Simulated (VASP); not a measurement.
# Na5InO4 (P1) in VASP: single point with PBEsol

Aim: the single point of Na5InO4 with PBEsol.

Program: VASP 6.6.1. These are calculated values, not measurements. Logs are shortened: lines on timing, memory, paths and dates and some standing lists are left out, and cuts for length are marked.

### 1 The cell of the first run

The typed cell holds 40 atoms: a = 9.362 Å, b = 9.172 Å, c = 10.585 Å, α = 56.03°, β = 54.33°, γ = 69.65°.

### 2 Single point, PBEsol

The input, INCAR:

```
SYSTEM = Na5InO4
PREC = Accurate ; ENCUT = 520
EDIFF = 1E-6 ; ISMEAR = -1
SIGMA = 0.01 ; LREAL = Auto
LASPH = .True. ; NELM = 60
ALGO = Normal ; ISIF = 2
LWAVE = .False. ; LCHARG = .False.
GGA = PS ; NBANDS = 170
```

The input, KPOINTS:

```
Automatic mesh
0
Gamma
  1 1 1
  0.25 0.25 0.25
```

The input, POSCAR:

```
Na5InO4
1.0
    0.0000000000      7.6018621934      5.4651510980
    7.3654373237      0.0000000000      5.4651510980
    7.3654373237      7.6018621934      0.0000000000
Na In O
20 4 16
Direct
    0.1058177574      0.1509391381      0.5896369114
    0.6058556081      0.6509579586      0.0896213603
    0.1564381815      0.5890045575      0.6509616767
    0.6564430217      0.0890477998      0.1509512080
    0.1533099359      0.6525341017      0.3480259473
    0.6532181570      0.1525270063      0.8480656299
    0.3486944222      0.8477678951      0.6529053492
    0.8486987934      0.3477741456      0.1529171825
    0.3455398949      0.9111910837      0.3500612400
    0.8455272020      0.4112663821      0.8500160706
    0.4116539490      0.8450578160      0.8954077951
    0.9117031185      0.3450520133      0.3954022980
    0.3961275618      0.3493842542      0.4112971037
    0.8961979410      0.8493748057      0.9113138600
    0.3506896507      0.3946991433      0.8452236181
    0.8507897576      0.8946629945      0.3451591236
    0.0902722068      0.6551268881      0.1055957453
    0.5902888457      0.1552540933      0.6055157856
    0.1512895409      0.1055275877      0.1558172995
    0.6512362859      0.6055862937      0.6558004736
    0.1112982620      0.1106758778      0.8900991532
    0.6113163682      0.6106555456      0.3901164447
    0.3906557317      0.3896476641      0.1108695986
    0.8906421155      0.8896032303      0.6108734029
    0.1265198626      0.8924770231      0.1079560948
    0.6265702202      0.3925222456      0.6079913549
    0.3933441307      0.6255157872      0.3750206216
    0.8933511890      0.1256101937      0.8749412833
    0.3311276557      0.0916172470      0.6706305298
    0.8311164778      0.5916044827      0.1706423418
    0.0924706250      0.3302067662      0.9091587167
    0.5925451068      0.8302186304      0.4091024105
    0.4094301132      0.1700504183      0.0919684462
    0.9094713251      0.6700759152      0.5917966169
    0.1708652588      0.4086686097      0.3303620355
    0.6708325317      0.9086882629      0.8302869501
    0.3753803900      0.6077954251      0.8929684385
    0.8754349863      0.1077343768      0.3929582834
    0.1085883992      0.8747039134      0.6260375362
    0.6085918329      0.3747636968      0.1260252627
```

Potentials or basis: VASP PAW PBE potentials, release 64 (Na_pv, In_d, O).

Command:

```
$ cat potpaw_PBE.64/Na_pv/POTCAR potpaw_PBE.64/In_d/POTCAR potpaw_PBE.64/O/POTCAR > POTCAR
$ mpirun -np 1 vasp_std > vasp.out
```

OUTCAR:

```text
SYSTEM = Na5InO4
   PREC = Accurate
   ENCUT = 520
   EDIFF = 1E-6
   ISMEAR = -1
   LREAL = Auto
   LASPH = .True.
   NELM = 60
   ISIF = 2
   GGA = PS

 ion  position               nearest neighbor table
   1  0.106  0.151  0.590-  35 2.30  39 2.33  28 2.38  21 3.02
   2  0.606  0.651  0.090-  36 2.30  40 2.33  27 2.38  22 3.02
   3  0.156  0.589  0.651-  31 2.30  27 2.33  24 3.02
   4  0.656  0.089  0.151-  32 2.30  28 2.33  23 3.02
   5  0.153  0.653  0.348-  34 2.29  35 2.29  25 2.34  27 2.34
   6  0.653  0.153  0.848-  33 2.29  36 2.29  26 2.34  28 2.34
   7  0.349  0.848  0.653-  32 2.29  29 2.29  37 2.34  39 2.34
   8  0.849  0.348  0.153-  31 2.29  30 2.29  38 2.34  40 2.34
   9  0.346  0.911  0.350-  33 2.30  39 2.33  22 3.02
  10  0.846  0.411  0.850-  34 2.30  40 2.33  21 3.02
  11  0.412  0.845  0.895-  36 2.30  37 2.33  25 2.38  21 3.02
  12  0.912  0.345  0.395-  35 2.30  38 2.33  26 2.38  22 3.02
  13  0.396  0.349  0.411-  29 2.30  27 2.33  40 2.38  23 3.02
  14  0.896  0.849  0.911-  30 2.30  28 2.33  39 2.38  24 3.02
  15  0.351  0.395  0.845-  31 2.30  26 2.33  23 3.02
  16  0.851  0.895  0.345-  32 2.30  25 2.33  24 3.02
  17  0.090  0.655  0.106-  30 2.30  25 2.33  37 2.38  23 3.02
[... 13 lines left out ...]
  27  0.393  0.626  0.375-  22 2.09   3 2.33  13 2.33   5 2.34   2 2.38
  28  0.893  0.126  0.875-  21 2.09   4 2.33  14 2.33   6 2.34   1 2.38
  29  0.331  0.092  0.671-  21 2.07   7 2.29  18 2.30  13 2.30
  30  0.831  0.592  0.171-  22 2.07   8 2.29  17 2.30  14 2.30
  31  0.092  0.330  0.909-  21 2.07   8 2.29   3 2.30  15 2.30
  32  0.593  0.830  0.409-  22 2.07   7 2.29   4 2.30  16 2.30
  33  0.409  0.170  0.092-  23 2.07   6 2.29   9 2.30  19 2.30
  34  0.909  0.670  0.592-  24 2.07   5 2.29  20 2.30  10 2.30
  35  0.171  0.409  0.330-  23 2.07   5 2.29  12 2.30   1 2.30
  36  0.671  0.909  0.830-  24 2.07   6 2.29  11 2.30   2 2.30
  37  0.375  0.608  0.893-  23 2.09  20 2.33  11 2.33   7 2.34  17 2.38
  38  0.875  0.108  0.393-  24 2.09  19 2.33  12 2.33   8 2.34  18 2.38
  39  0.109  0.875  0.626-  24 2.09   9 2.33   1 2.33   7 2.34  14 2.38
  40  0.609  0.375  0.126-  23 2.09  10 2.33   2 2.33   8 2.34  13 2.38

  LATTYP: Found a face centered orthorhombic cell.
 ALAT       =    10.9303021960
 B/A-ratio  =     1.3477097324
 C/A-ratio  =     1.3909701776

  Lattice vectors:

 A1 = (   7.3654373237,   7.6018621934,   0.0000000000)
 A2 = (   0.0000000000,   7.6018621934,   5.4651510980)
 A3 = (   7.3654373237,   0.0000000000,   5.4651510980)

Analysis of symmetry for initial positions (statically):
=====================================================================
 Subroutine PRICEL returns:
 Original cell was already a primitive cell.

 Routine SETGRP: Setting up the symmetry group for a
 face centered orthorhombic supercell.

 Subroutine GETGRP returns: Found  1 space group operations
 (whereof  1 operations were pure point group operations)
[... 181 lines left out ...]
   PSTRESS=    0.0 pullay stress
   NELECT =     288.0000    total number of electrons
   NUPDOWN=      -1.0000    fix difference up-down
   EMIN   =  10.00;   EMAX   =-10.00  energy-range for DOS
   EFERMI =   0.00;   METHOD = LEGACY
   ISMEAR =    -1;   SIGMA  =   0.01  broadening in eV -4-tet -1-fermi 0-gaus
   EFERMI_NEDOS =   21; number of points for ismear=-14 and -15
   IALGO  =     38    algorithm
   IMIX   =      4    mixing-type and parameters
     AMIX     =   0.40;   BMIX     =  1.00
     AMIX_MAG =   1.60;   BMIX_MAG =  1.00
  volume/ion in A,a.u.               =      15.30       103.25
  Fermi-wavevector in a.u.,A,eV,Ry     =   1.273372  2.406325 22.061537  1.621477
  Thomas-Fermi vector in A             =   2.406199
   LORBIT       =      0    0 simple, 1 ext, 2 COOP (PROOUT), +10 PAW based schemes
   GGA     = PS    functional components
   LHFCALC =     F    Hartree Fock is set to
   AEXX    =    0.0000 exact exchange contribution
   IVDW    =     0    specifies the selected vdW correction
   LEPSILON=     F    determine dielectric tensor
   LRPA    =     F    only Hartree local field effects (RPA)
 non-spin polarized calculation
  energy-cutoff  :      520.00
  volume of cell :      612.00
 maximum number of plane-waves:     16464
 NGX is ok and might be reduce to    70
   NGX = 35   NGY = 35   NGZ = 39

 number of electron     288.0000026 magnetization

 Free energy of the ion-electron system (eV)
  ---------------------------------------------------
  ext. energy  EPLUGINS =         0.00000000
  ---------------------------------------------------
  free energy    TOTEN  =      -179.60009989 eV

  energy without entropy =     -179.60009989  energy(sigma->0) =     -179.60009989

 E-fermi :   0.9771     XC(G=0):  -9.0104

 val. band max:        0.7140140395   @ k =  -0.0000  -0.0000  -0.2500
 cond. band min:       2.9434364524   @ k =  -0.0000  -0.0000  -0.2500
 fundamental gap:      2.2294224129
 Fermi energy:         0.9770873738

 k-point     1 :       0.2500    0.2500    0.2500
  band No.  band energies     occupation
      1     -20.7765      2.00000
      2     -20.7650      2.00000
      3     -20.7489      2.00000
      4     -20.7450      2.00000
      5     -20.7403      2.00000
      6     -20.7314      2.00000
[... 625 lines left out ...]
    155       6.4111      0.00000
    156       6.4364      0.00000
 [bands above 156 left out]

------------------------ aborting loop because EDIFF is reached ----------------------------------------

  FORCE on cell =-STRESS in cart. coord.  units (eV):
  Direction    XX          YY          ZZ          XY          YZ          ZX
  --------------------------------------------------------------------------------------
  -------------------------------------------------------------------------------------
  Total        1.0854931      1.0411325      0.9951601     -0.0065498      0.0026028     -0.1116187
  in kB        2.8417571      2.7256237      2.6052706     -0.0171471      0.0068139     -0.2922111
  external PRESSURE =       2.7242171 kB  Pullay stress =       0.0000000 kB

 VOLUME and BASIS-vectors are now :
 -----------------------------------------------------------------------------
  energy-cutoff  :      520.00
  volume of cell :      612.00
      direct lattice vectors                 reciprocal lattice vectors
     0.000000000  7.601862193  5.465151098    -0.067884632  0.065773358  0.091488779
     7.365437324  0.000000000  5.465151098     0.067884632 -0.065773358  0.091488779
     7.365437324  7.601862193  0.000000000     0.067884632  0.065773358 -0.091488779

 POSITION                                       TOTAL-FORCE (eV/Angst)
 -----------------------------------------------------------------------------------
      5.45467      5.28675      1.40322        -0.004103      0.001945      0.000174
      5.45469      5.28692      6.86868        -0.003804      0.001664      0.000084
      9.13289      6.13774      4.07396         0.004792     -0.001693      0.000444
      1.76770      6.13770      4.07422         0.004792     -0.001280      0.000673
      7.36956      3.81109      4.40406        -0.004375      0.004361      0.004062
      7.36980     11.41255      4.40352        -0.004341      0.006159      0.004616
[... 32 lines left out ...]
     11.05362      5.58453      5.37384        -0.004280      0.021348      0.012264
      3.68853      5.58446      5.37419        -0.005367      0.021461      0.013186
 -----------------------------------------------------------------------------------
    total drift:                               -0.007435     -0.002994     -0.008523

  FREE ENERGIE OF THE ION-ELECTRON SYSTEM (eV)
  ---------------------------------------------------
  free  energy   TOTEN  =      -179.6000998865 eV

  energy  without entropy=     -179.6000998865  energy(sigma->0) =     -179.60009989
```

It took 15 min on 1 thread of Intel Xeon Platinum 8559C (Emerald Rapids), shared host; peak memory 0.91 GiB.

What came out:

```yaml
Free_energy: -179.6001 eV
Pressure: 0.3 GPa
Largest_force: 0.037 eV/Å
Band_gap_on_the_k_mesh: 2.23 eV
```

Forces on the atoms (eV/Å):
```
Na  -0.004  0.002  0.000
Na  -0.004  0.002  0.000
Na   0.005 -0.002  0.000
Na   0.005 -0.001  0.001
Na  -0.004  0.004  0.004
Na  -0.004  0.006  0.005
Na   0.005 -0.005 -0.004
Na   0.004 -0.005 -0.005
Na  -0.003  0.001  0.000
Na  -0.004  0.001  0.000
Na  -0.003  0.001  0.002
Na  -0.002  0.002  0.000
Na   0.004 -0.001 -0.001
Na   0.004 -0.002 -0.001
Na   0.006 -0.003  0.001
Na   0.006 -0.004  0.000
Na   0.004 -0.002  0.001
Na   0.002 -0.001 -0.001
Na  -0.005  0.001 -0.001
Na  -0.005  0.002  0.000
In  -0.003  0.002 -0.002
In  -0.003  0.003 -0.003
In   0.001  0.002  0.006
In  -0.002  0.002  0.005
O    0.009  0.029 -0.018
O    0.008  0.026 -0.020
O    0.005 -0.026 -0.013
O    0.005 -0.026 -0.016
O   -0.027 -0.013  0.017
O   -0.028 -0.012  0.018
O    0.023 -0.002  0.012
O    0.024 -0.004  0.010
O   -0.026  0.004 -0.014
O   -0.020  0.007 -0.013
O    0.026  0.010 -0.017
O    0.030  0.013 -0.018
O   -0.010 -0.026  0.017
O   -0.008 -0.029  0.019
O   -0.004  0.021  0.012
O   -0.005  0.021  0.013
```

Caveat: the PAW data sets were made with another functional, which shifts forces and pressure a little; spin-orbit coupling is left out, which moves the levels of the heavy elements; a shifted mesh leaves out Γ, where band edges can lie. A k mesh can miss the band edges.
